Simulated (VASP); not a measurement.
# Rb2VF6 (Fm-3m) in VASP: single point with PBEsol

Aim: the single point of Rb2VF6 with PBEsol.

Everything below comes from runs of VASP 6.6.1. Logs are shortened: lines on timing, memory, paths and dates and some standing lists are left out, and cuts for length are marked.

### Step 1. The cell of the first run

It takes space group Fm-3m (No. 225, cubic). The conventional cell has a = 8.529 Å, b = 8.529 Å, c = 8.529 Å, α = 90.00°, β = 90.00°, γ = 90.00°. Within 4.0 Å of Rb (site symmetry -43m) lie 12 F at 3.03 Å and 4 V at 3.69 Å. V (site symmetry m-3m) has 6 F at 1.84 Å within 2.4 Å. Within 2.4 Å of F (site symmetry 4mm) lie 1 V at 1.84 Å.

### Step 2. Single point, PBEsol, collinear spin, ferromagnetic start

Input file INCAR:

```
  PREC = Accurate
  ENCUT = 520
  EDIFF = 1E-6
  ISMEAR = 0
  SIGMA = 0.1
  LREAL = F
  LASPH = T
  NELM = 150
  ALGO = Normal
  ISIF = 2
  LWAVE = F
  LCHARG = F
  ISPIN = 2
  MAGMOM = 0 0 0.84 0 0 0 0 0 0
  LORBIT = 11
  LMAXMIX = 4
  GGA = PS
  NBANDS = 50
```

Input file KPOINTS:

```
regular mesh
0
Gamma
  8 8 8
```

Input file POSCAR:

```
Rb2VF6
1.0
    0.0000000000      4.2644429537      4.2644429537
    4.2644429537      0.0000000000      4.2644429537
    4.2644429537      4.2644429537      0.0000000000
Rb V F
2 1 6
Direct
    0.2500000000      0.2500000000      0.2500000000
    0.7500000000      0.7500000000      0.7500000000
    0.0000000000      0.0000000000      0.0000000000
    0.7837068585      0.2162931415      0.2162931415
    0.2162931415      0.7837068585      0.7837068585
    0.2162931415      0.7837068585      0.2162931415
    0.7837068585      0.2162931415      0.7837068585
    0.2162931415      0.2162931415      0.7837068585
    0.7837068585      0.7837068585      0.2162931415
```

Potentials or basis: VASP PAW PBE potentials, release 64 (Rb_sv, V_sv, F).

Command:

```console
$ cat potpaw_PBE.64/Rb_sv/POTCAR potpaw_PBE.64/V_sv/POTCAR potpaw_PBE.64/F/POTCAR > POTCAR
$ mpirun -np 1 vasp_std > vasp.out
```

OUTCAR:

```text
PREC = Accurate
   ENCUT = 520
   EDIFF = 1E-6
   ISMEAR = 0
   LREAL = F
   LASPH = T
   NELM = 150
   ISIF = 2
   ISPIN = 2
   LORBIT = 11
   GGA = PS

 ion  position               nearest neighbor table
   1  0.250  0.250  0.250-   4 3.03   7 3.03   9 3.03   5 3.03   6 3.03   9 3.03   5 3.03   7 3.03
                             8 3.03   4 3.03   6 3.03   8 3.03   3 3.69   3 3.69   3 3.69   3 3.69
   2  0.750  0.750  0.750-   5 3.03   7 3.03   9 3.03   4 3.03   6 3.03   9 3.03   4 3.03   7 3.03
                             8 3.03   5 3.03   6 3.03   8 3.03   3 3.69   3 3.69   3 3.69   3 3.69
   3  0.000  0.000  0.000-   4 1.84   5 1.84   6 1.84   7 1.84   8 1.84   9 1.84   2 3.69   2 3.69
                             1 3.69   2 3.69   2 3.69   1 3.69   1 3.69   1 3.69
   4  0.784  0.216  0.216-   3 1.84   2 3.03   1 3.03   2 3.03   1 3.03
   5  0.216  0.784  0.784-   3 1.84   2 3.03   2 3.03   1 3.03   1 3.03
   6  0.216  0.784  0.216-   3 1.84   2 3.03   1 3.03   2 3.03   1 3.03
   7  0.784  0.216  0.784-   3 1.84   2 3.03   2 3.03   1 3.03   1 3.03
   8  0.216  0.216  0.784-   3 1.84   2 3.03   1 3.03   2 3.03   1 3.03
   9  0.784  0.784  0.216-   3 1.84   2 3.03   2 3.03   1 3.03   1 3.03

  LATTYP: Found a face centered cubic cell.
 ALAT       =     8.5288859074

  Lattice vectors:

 A1 = (   0.0000000000,   4.2644429537,   4.2644429537)
 A2 = (   4.2644429537,   0.0000000000,   4.2644429537)
 A3 = (   4.2644429537,   4.2644429537,   0.0000000000)

Analysis of symmetry for initial positions (statically):
=====================================================================
 Subroutine PRICEL returns:
 Original cell was already a primitive cell.

 Routine SETGRP: Setting up the symmetry group for a
 face centered cubic supercell.

 Subroutine GETGRP returns: Found 48 space group operations
 (whereof 48 operations were pure point group operations)
 out of a pool of 48 trial point group operations.

The static configuration has the point symmetry O_h .

Analysis of symmetry for dynamics (positions and initial velocities):
=====================================================================
 Subroutine PRICEL returns:
 Original cell was already a primitive cell.

 Routine SETGRP: Setting up the symmetry group for a
 face centered cubic supercell.

 Subroutine GETGRP returns: Found 48 space group operations
 (whereof 48 operations were pure point group operations)
 out of a pool of 48 trial point group operations.

The dynamic configuration has the point symmetry O_h .

Analysis of structural, dynamic, and magnetic symmetry:
=====================================================================
 Subroutine PRICEL returns:
 Original cell was already a primitive cell.

 Routine SETGRP: Setting up the symmetry group for a
 face centered cubic supercell.

 Subroutine GETGRP returns: Found 48 space group operations
 (whereof 48 operations were pure point group operations)
 out of a pool of 48 trial point group operations.

The overall configuration has the point symmetry O_h .

 Subroutine INISYM returns: Found 48 space group operations
 (whereof 48 operations are pure point group operations),
 and found     1 'primitive' translations

----------------------------------------------------------------------------------------

                                     Primitive cell

  volume of cell :     155.1018

  direct lattice vectors                    reciprocal lattice vectors
     0.000000000  4.264442954  4.264442954    -0.117248608  0.117248608  0.117248608
     4.264442954  0.000000000  4.264442954     0.117248608 -0.117248608  0.117248608
     4.264442954  4.264442954  0.000000000     0.117248608  0.117248608 -0.117248608

  length of vectors
     6.030833061  6.030833061  6.030833061     0.203080546  0.203080546  0.203080546

  position of ions in fractional coordinates (direct lattice)
     0.250000000  0.250000000  0.250000000
     0.750000000  0.750000000  0.750000000
     0.000000000  0.000000000  0.000000000
     0.783706858  0.216293142  0.216293142
     0.216293142  0.783706858  0.783706858
     0.216293142  0.783706858  0.216293142
     0.783706858  0.216293142  0.783706858
     0.216293142  0.216293142  0.783706858
     0.783706858  0.783706858  0.216293142

  ion indices of the primitive-cell ions
[... 74 lines left out ...]
   ISTART =      0    job   : 0-new  1-cont  2-samecut
   ICHARG =      2    charge: 1-file 2-atom 10-const
   ISPIN  =      2    spin polarized calculation?
   LNONCOLLINEAR =      F non collinear calculations
   LSORBIT =      F    spin-orbit coupling
   LASPH  =      T    aspherical Exc in radial PAW
   ENCUT  =  520.0 eV  38.22 Ry    6.18 a.u.  11.21 11.21 11.21*2*pi/ulx,y,z
   NELM   =    150;   NELMIN=  2; NELMDL= -5     # of ELM steps
   EDIFF  = 0.1E-05   stopping-criterion for ELM
   LREAL  =      F    real-space projection
   EDIFFG = 0.1E-04   stopping-criterion for IOM
   NSW    =      0    number of steps for IOM
   IBRION =     -1    ionic relax: 0-MD 1-quasi-New 2-CG
   NFREE  =      0    steps in history (QN), initial steepest desc. (CG)
   ISIF   =      2    stress and relaxation
   ISYM   =      2    0-nonsym 1-usesym 2-fastsym
   POTIM  = 0.5000    time-step for ionic-motion
   TEBEG  =    0.0;   TEEND  =   0.0 temperature during run
   PSTRESS=    0.0 pullay stress
   NELECT =      73.0000    total number of electrons
   NUPDOWN=      -1.0000    fix difference up-down
   EMIN   =  10.00;   EMAX   =-10.00  energy-range for DOS
   EFERMI =   0.00;   METHOD = LEGACY
   ISMEAR =     0;   SIGMA  =   0.10  broadening in eV -4-tet -1-fermi 0-gaus
   EFERMI_NEDOS =   21; number of points for ismear=-14 and -15
   IALGO  =     38    algorithm
   IMIX   =      4    mixing-type and parameters
     AMIX     =   0.40;   BMIX     =  1.00
     AMIX_MAG =   1.60;   BMIX_MAG =  1.00
  volume/ion in A,a.u.               =      17.23       116.30
  Fermi-wavevector in a.u.,A,eV,Ry     =   1.273435  2.406443 22.063710  1.621637
  Thomas-Fermi vector in A             =   2.406259
   LORBIT       =     11    0 simple, 1 ext, 2 COOP (PROOUT), +10 PAW based schemes
   GGA     = PS    functional components
   LHFCALC =     F    Hartree Fock is set to
   AEXX    =    0.0000 exact exchange contribution
   IVDW    =     0    specifies the selected vdW correction
   LEPSILON=     F    determine dielectric tensor
   LRPA    =     F    only Hartree local field effects (RPA)
 spin polarized calculation
 Gauss-broadening in eV      SIGMA  =   0.10
  energy-cutoff  :      520.00
  volume of cell :      155.10
 maximum number of plane-waves:      4279
 NGX is ok and might be reduce to    48
   NGX = 23   NGY = 23   NGZ = 23

 number of electron      73.0000010 magnetization       1.0000233

 Free energy of the ion-electron system (eV)
  ---------------------------------------------------
  ext. energy  EPLUGINS =         0.00000000
  ---------------------------------------------------
  free energy    TOTEN  =       -49.86497187 eV

  energy without entropy =      -49.79467243  energy(sigma->0) =      -49.82982215

 E-fermi :   0.7849     XC(G=0):  -8.7973

 val. band max:        0.7839167409   @ k =   0.1250   0.1250   0.0000
 cond. band min:       0.7861968308   @ k =   0.3750   0.1250   0.0000
 fundamental gap:      0.0022800899
 Fermi energy:         0.7849317192

 spin component 1

 k-point     1 :       0.0000    0.0000    0.0000
  band No.  band energies     occupation
      1     -65.6562      1.00000
      2     -39.6504      1.00000
      3     -39.6504      1.00000
      4     -39.6504      1.00000
      5     -25.1154      1.00000
      6     -25.0239      1.00000
[... 1213 lines left out ...]
     47       8.4947      0.00000
     48       9.1722      0.00000

 [... further k-points ...]

 spin component 2

 k-point     1 :       0.0000    0.0000    0.0000
  band No.  band energies     occupation
      1     -64.6194      1.00000
      2     -38.6474      1.00000
      3     -38.6474      1.00000
      4     -38.6474      1.00000
      5     -25.1147      1.00000
      6     -25.0238      1.00000
[... 1213 lines left out ...]
     47       8.5120      0.00000
     48       9.1824      0.00000

 [... further k-points ...]

 [bands above 48 left out]

------------------------ aborting loop because EDIFF is reached ----------------------------------------

  FORCE on cell =-STRESS in cart. coord.  units (eV):
  Direction    XX          YY          ZZ          XY          YZ          ZX
  --------------------------------------------------------------------------------------
  -------------------------------------------------------------------------------------
  Total        0.3118872      0.3118872      0.3118872      0.0000000      0.0000000      0.0000000
  in kB        3.2217456      3.2217456      3.2217456      0.0000000      0.0000000      0.0000000
  external PRESSURE =       3.2217456 kB  Pullay stress =       0.0000000 kB

 VOLUME and BASIS-vectors are now :
 -----------------------------------------------------------------------------
  energy-cutoff  :      520.00
  volume of cell :      155.10
      direct lattice vectors                 reciprocal lattice vectors
     0.000000000  4.264442954  4.264442954    -0.117248608  0.117248608  0.117248608
     4.264442954  0.000000000  4.264442954     0.117248608 -0.117248608  0.117248608
     4.264442954  4.264442954  0.000000000     0.117248608  0.117248608 -0.117248608

 POSITION                                       TOTAL-FORCE (eV/Angst)
 -----------------------------------------------------------------------------------
      2.13222      2.13222      2.13222        -0.000000     -0.000000      0.000000
      6.39666      6.39666      6.39666        -0.000000     -0.000000      0.000000
      0.00000      0.00000      0.00000        -0.000000     -0.000000      0.000000
      1.84474      4.26444      4.26444         0.122169     -0.000000      0.000000
      6.68415      4.26444      4.26444        -0.122169     -0.000000      0.000000
      4.26444      1.84474      4.26444        -0.000000      0.122169      0.000000
      4.26444      6.68415      4.26444        -0.000000     -0.122169      0.000000
      4.26444      4.26444      1.84474        -0.000000     -0.000000      0.122169
      4.26444      4.26444      6.68415        -0.000000     -0.000000     -0.122169
 -----------------------------------------------------------------------------------
    total drift:                               -0.000000     -0.000000     -0.000000

  FREE ENERGIE OF THE ION-ELECTRON SYSTEM (eV)
  ---------------------------------------------------
  free  energy   TOTEN  =       -49.8649718674 eV

  energy  without entropy=      -49.7946724300  energy(sigma->0) =      -49.82982215

 total charge

# of ion       s       p       d       tot
------------------------------------------
    1        1.932   5.360   0.016   7.309
    2        1.932   5.360   0.016   7.309
    3        2.297   6.378   2.906  11.580
    4        1.739   4.336   0.000   6.075
    5        1.739   4.336   0.000   6.075
    6        1.739   4.336   0.000   6.075
    7        1.739   4.336   0.000   6.075
    8        1.739   4.336   0.000   6.075
    9        1.739   4.336   0.000   6.075
--------------------------------------------------
tot         16.598  43.113   2.938  62.648

 magnetization (x)

# of ion       s       p       d       tot
------------------------------------------
    1        0.000  -0.000   0.000   0.000
    2        0.000  -0.000   0.000   0.000
    3        0.007   0.008   0.932   0.948
    4       -0.000   0.001   0.000   0.001
    5       -0.000   0.001   0.000   0.001
    6       -0.000   0.001   0.000   0.001
    7       -0.000   0.001   0.000   0.001
    8       -0.000   0.001   0.000   0.001
    9       -0.000   0.001   0.000   0.001
--------------------------------------------------
tot          0.007   0.017   0.933   0.956
```

It took 10 min on 1 thread of Intel Xeon (Emerald Rapids), shared host; peak memory 0.61 GiB.

What came out:

```
Free energy                                           : -49.8650 eV
Pressure                                              : 0.3 GPa
Largest force                                         : 0.122 eV/Å
Band gap on the k mesh                                : zero (filled and empty bands overlap)
Net moment                                            : 1.00 μB per cell
Site moments                                          : Rb +0.00; V +0.95; F +0.00 μB
Valence electrons inside the program's atomic spheres : Rb 7.31; V 11.58; F 6.08
```

Forces in eV/Å, atoms in the order of the input:
```
Rb   0.000  0.000  0.000
Rb   0.000  0.000  0.000
V    0.000  0.000  0.000
F    0.122  0.000  0.000
F   -0.122  0.000  0.000
F    0.000  0.122  0.000
F    0.000 -0.122  0.000
F    0.000  0.000  0.122
F    0.000  0.000 -0.122
```

Levels at points of the mesh, in eV from the Fermi level:
Spin up:
| k point | band 33 | band 34 | band 35 | band 36 | band 37 | band 38 | band 39 | band 40 |
| --- | --- | --- | --- | --- | --- | --- | --- | --- |
| (0.00, 0.00, 0.00) | -4.15 | -3.83 | -3.83 | -3.83 | 0.01 | 0.01 | 0.01 | 3.06 |
| (0.50, 0.00, 0.00) | -4.19 | -3.94 | -3.94 | -3.91 | 0.01 | 0.04 | 0.04 | 2.98 |
| (0.50, 0.50, 0.00) | -4.26 | -4.03 | -4.03 | -3.84 | -0.05 | 0.09 | 0.09 | 2.71 |
Spin down:
| k point | band 33 | band 34 | band 35 | band 36 | band 37 | band 38 | band 39 | band 40 |
| --- | --- | --- | --- | --- | --- | --- | --- | --- |
| (0.00, 0.00, 0.00) | -4.15 | -3.81 | -3.81 | -3.81 | 1.02 | 1.02 | 1.02 | 3.54 |
| (0.50, 0.00, 0.00) | -4.19 | -3.93 | -3.93 | -3.89 | 1.03 | 1.05 | 1.05 | 3.46 |
| (0.50, 0.50, 0.00) | -4.25 | -4.01 | -4.01 | -3.83 | 0.97 | 1.10 | 1.10 | 3.17 |

Caveat: the PAW data sets were made with another functional, which shifts forces and pressure a little; semilocal functionals often make such compounds metallic where correlation or magnetic order opens a gap, which also shifts bond lengths.
